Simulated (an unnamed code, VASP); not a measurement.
**SiC (Moissanite) in two plane-wave programs**

Aim: how closely do two programs agree when they are given the same cell, functional and k mesh?

Program: the unnamed code. Level of theory: plane waves, with VASP 6.6.1 beside it; zone-centre phonons at PBEsol with D3(BJ). Results are calculated unless marked as measured.

**1. The structure**

It takes space group P6_3mc (No. 186, hexagonal). Conventional cell: a = 3.060 Å, b = 3.060 Å, c = 5.021 Å, α = 90.00°, β = 90.00°, γ = 120.00°. Si has 4 C at 1.87 to 1.89 Å nearest. Nearest to C lie 4 Si at 1.87 to 1.89 Å. Farther neighbours are not listed.

**2. The unnamed code: zone-centre phonons, PBEsol with D3(BJ)**

The unnamed code runs on its default PAW (the set named soft_2) files.

Second derivatives magnify differences that forces hide, and they need a tight electronic threshold.

input.yaml reads:

```yaml
crystal:
  lattice:
    - [3.0601711956, 0.0, 0.0]
    - [-1.5300855978, 2.6501859953, 0.0]
    - [0.0, 0.0, 5.0210700615]
  atoms:
    - { symbol: Si, position: [0.6666666667, 0.3333333333, 0.5046006643] }
    - { symbol: Si, position: [0.3333333333, 0.6666666667, 0.0046006643] }
    - { symbol: C, position: [0.6666666667, 0.3333333333, 0.8803993357] }
    - { symbol: C, position: [0.3333333333, 0.6666666667, 0.3803993357] }
hamiltonian:
  xc: pbesol
  pseudopotentials: { kind: paw }
  dispersion: d3bj
kpoints:
  mp_grid: { grid: [12, 12, 6] }
scf:
  occupations: { method: gaussian, width: 0.03 }
phonons:
  method: dfpt
  qpoints: [[0, 0, 0]]
```

The run is started by

```console
> dft run input.yaml --threads 4 --pin off --max-ram 9216MiB --backend cpu --events-out ev --progress --plain --runs-dir out
```

Numbers of over 12 decimals in the logs are rounded to 6 here.

The program printed:

```text
Engine: dft, aarch64-unknown-linux-gnu
Pseudopotentials: kind: paw
Pseudopotential: Si, paw, valence charge 4, recommended cutoff 420 eV (normal), Si.paw
Pseudopotential: C, paw, valence charge 4, recommended cutoff 420 eV (normal), C.paw
Functional definition: PBEsol
  exchange = pbesol_x
  correlation = pbesol_c
Crystal: 4 atoms, lattice volume = 40.721 Å³
Basis set: ecut = 420 eV, 785 PW (Γ), exchange–correlation on 48×48×72 points (8 copies of the dense FFT grid, shifted against one another)
Bands: 12, of which v1, the nominal top of the filled ones, is band 8 counted from 1 (7 counted from 0)
Symmetry: 12 space group operations
k-points: 242 of 864 (irreducible under 2 space group operations, time reversal used)
Non-local potential: Si, projectors of the file, l = 0: 2, l = 1: 2, l = 2: 2
Non-local potential: C, projectors of the file, l = 0: 2, l = 1: 2, l = 2: 1
PAW form: soft (Blöchl's): semilocal exchange-correlation on the pseudo side does not see the compensation charge
PAW frozen core: Si, regenerated for the run's functional, and the local potential with it (the file was generated under x = pbe(κ = 0.804, μ = 0.219515), c = pbe(β = 0.066725))
PAW frozen core: C, regenerated for the run's functional, and the local potential with it (the file was generated under x = pbe(κ = 0.804, μ = 0.219515), c = pbe(β = 0.066725))
PAW one-centre angular grid: Si, 110 points (default); XC on 64 Gauss nodes
PAW one-centre angular grid: C, 110 points (default); XC on 64 Gauss nodes
Initial density: superposition of atomic densities (neutral atoms: chi_scale 0, normalization atom), corrected by the library's trained network
Initial wavefunctions: pseudopotential atomic-orbital guess
Functional: x = pbesol(κ = 0.804, μ = 0.123457), c = pbesol(β = 0.046)
SCF iter   1: F=—  HF=-1738.391898 eV  |F-HF|=—  |Δ(HF+E_count)|=         —  Δρ=8.43e-3  dr2=3.50e-2  ethr=1.77e-3  ⟨swp⟩=5.5  Hψ=19613  notcnv=0
preconditioner: auto → none  [insulator: Δε(μ)=1.980 eV  Ē_g=11.911 eV  σ=0.030 eV  W_gap=1.00  n_scr=2 (ndim 8)  ℏωp=23.3 eV  f_vac=0.000  D(μ)=0.00/eV (n_scr^D=0)  ε∞_Penn≈4.8]
SCF iter   2: F=—  HF=-1738.382113 eV  |F-HF|=—  |Δ(HF+E_count)|=   9.78e-3  Δρ=2.33e-3  dr2=1.72e-3  ethr=2.19e-4  ⟨swp⟩=2.7  Hψ=7473  notcnv=0
SCF iter   3: F=—  HF=-1738.381645 eV  |F-HF|=—  |Δ(HF+E_count)|=   4.68e-4  Δρ=7.67e-4  dr2=1.64e-4  ethr=1.08e-5  ⟨swp⟩=2.1  Hψ=4417  notcnv=0
SCF iter   4: F=—  HF=-1738.381640 eV  |F-HF|=—  |Δ(HF+E_count)|=   4.79e-6  Δρ=1.12e-4  dr2=2.44e-6  ethr=1.02e-6  ⟨swp⟩=2.0  Hψ=4836  notcnv=0
SCF iter   5: F=—  HF=-1738.381643 eV  |F-HF|=—  |Δ(HF+E_count)|=   2.24e-6  Δρ=7.89e-6  dr2=2.30e-8  ethr=1.53e-8  ⟨swp⟩=2.0  Hψ=4804  notcnv=0
SCF iter   6: F=—  HF=-1738.381642 eV  |F-HF|=—  |Δ(HF+E_count)|=   2.84e-7  Δρ=2.28e-6  dr2=1.34e-9  ethr=1.44e-10  ⟨swp⟩=2.8  Hψ=4942  notcnv=0
SCF iter   7: F=—  HF=-1738.381642 eV  |F-HF|=—  |Δ(HF+E_count)|=  3.59e-11  Δρ=3.28e-7  dr2=3.14e-11  ethr=8.36e-12  ⟨swp⟩=2.1  Hψ=4837  notcnv=0
SCF iter   8: F=-1738.381642 eV  HF=-1738.381642 eV  |F-HF|=6.82e-13  |Δ(HF+E_count)|=  6.37e-12  Δρ=1.40e-8  dr2=5.84e-14  ethr=1.00e-12  ⟨swp⟩=5.7  Hψ=12211  notcnv=0
SCF 1 converged in 8 iterations: F = -1738.381642 eV  dr2 = 5.84e-14
  greatest PAW one-centre occupation: 0.645 electrons in one spin orbital (limit 2), on the C atom at site 2 (counted from 0), in its partial waves of l = 0
DFPT response loops at Γ: preconditioner auto → Resta (q_TF=auto, 2.335 Å⁻¹)  ε∞=5.3 (no band partly filled); β = 1.00, the filter's whole step (`scf.mixing.beta` (0.50) is not read by the response loops at its default; to damp them type it under 1.00, their step now; it binds the ground state too); Broyden in place of MSR1
SCF converged after 8 iterations
Free energy (F): -1738.381642 eV
Harris-Foulkes:  -1738.381642 eV  (|F-HF|=6.82e-13)
Internal energy: -1738.381642 eV  (E = F + TS)
E sigma→0 (E₀):  -1738.381642 eV
Fermi energy:    10.819080 eV
--- Per-component energies (eV) ---
  E_band       = 58.802188
  E_kinetic    = 272.415606
  E_local      = -207.421686  (includes V_loc(G=0)·N_el)
  E_nonlocal   = 104.355108
  E_hartree    = 63.677471
  E_xc         = -209.898406
  E_vxc        = -219.141359  (∫ρ·V_xc dr)
  E_paw        = -1188.818532  (= ΣΔE_a)
  E_vpaw       = -18.760452  (= ΣTr[D̂ρ^β])
  E_aug_tail   = 0.000029  (compensation charges beyond the density's cutoff)
  E_ewald      = -571.812416
  E_disp       = -0.984140  (pairwise vdW)
  E_core_change = 0.105322  (= ΣΔE_core)
  E_smearing   = -0.000000  (= −TS)
  E_closure    = 0.000000  (closes the sum)
  Σ components = -1738.381642   (vs F -1738.381642, Δ=0.00e0)
--- Band table (eV; the first three rows and the last of 242) ---
  k-point 0: bands = [... 4 lower, 8.4402, 9.6583, 9.7708, 9.7708, 14.6332, 16.0724, 16.4576, 16.4576]
  k-point 1: bands = [... 4 lower, 8.5169, 8.9162, 9.6670, 9.6670, 14.7588, 16.4985, 16.4985, 16.6045]
  k-point 2: bands = [... 4 lower, 8.7346, 8.7346, 9.3959, 9.3959, 15.1298, 16.4743, 16.6950, 16.6950]
  k-point 241: bands = [... 4 lower, 5.0407, 5.0407, 7.6967, 7.6967, 14.5617, 14.5617, 16.6195, 16.6195]
--- Phonons (Γ-DFPT): 4 representative perturbations + reference, on 242 of 864 k-points (Σ response iterations 12) ---
  k mesh reduced under 2 symmetry operations, with k and −k counted as one. Each operation leaves every solved perturbation unchanged. A smaller set is not used because it would not reduce the number of displacements times k-points to solve
  ASR residual: 2.870e-6 → 0.000e0 eV/Å²; symmetrization residual: 2.732e-6 eV/Å²
  pairwise dispersion correction: d3bj (s6 = 1.0, s8 = 2.9491, a1 = 0.4466, a2_bohr = 6.1742), with the weights of each atom's references fixed at the reference crystal's, and the forces and stress that the weights' published response gives there kept as a pressure on the atom's counted neighbours (hamiltonian.dispersion)
  ASR residual per site (eV/Å²): 6.10e-7 6.10e-7 2.87e-6 2.87e-6
  Γ frequencies (cm⁻¹): 0.00 0.00 0.00 252.63 252.63 599.24 772.38 772.38 774.47 803.95 803.95 840.86
  non-analytic LO–TO correction: not included (Born effective charges unavailable; polar crystals: no LO–TO splitting at Γ)
--- Phonons (arbitrary-q DFPT): 1 explicit q-point ---
  q = [0, 0, 0] (of the zone-centre solve; hermiticity 9.82e-8, symmetrization 5.83e-8): -0.00 -0.00 0.00 252.63 252.63 599.24 772.38 772.38 774.47 803.95 803.95 840.86
  sum rule: each row above includes the acoustic sum rule's correction from the zone centre's row sums; it moved no ω² by more than (0.25 cm⁻¹)²
```

Run time: 14 s. Hardware: 4 threads of Arm Neoverse V1, shared host; peak memory 0.68 GiB.

The column dr2 measures how far the density is from self-consistency, as an energy; F and HF (Harris–Foulkes) agree once it is small.

(Continued in part 2 of 2.)

[Lines on the potential files, build, host, timing and source positions are cut from VASP's logs without a mark.]

[Logs are printed without paths, hosts, clocks, repeated set-up lines and the standing remarks that a program may print on its own settings, such as how far it seeks lower states.]

[Hosts, paths, dates, database ids (printed as entryN), source tags and the programs' standing remarks are cut or masked in the printed files.]
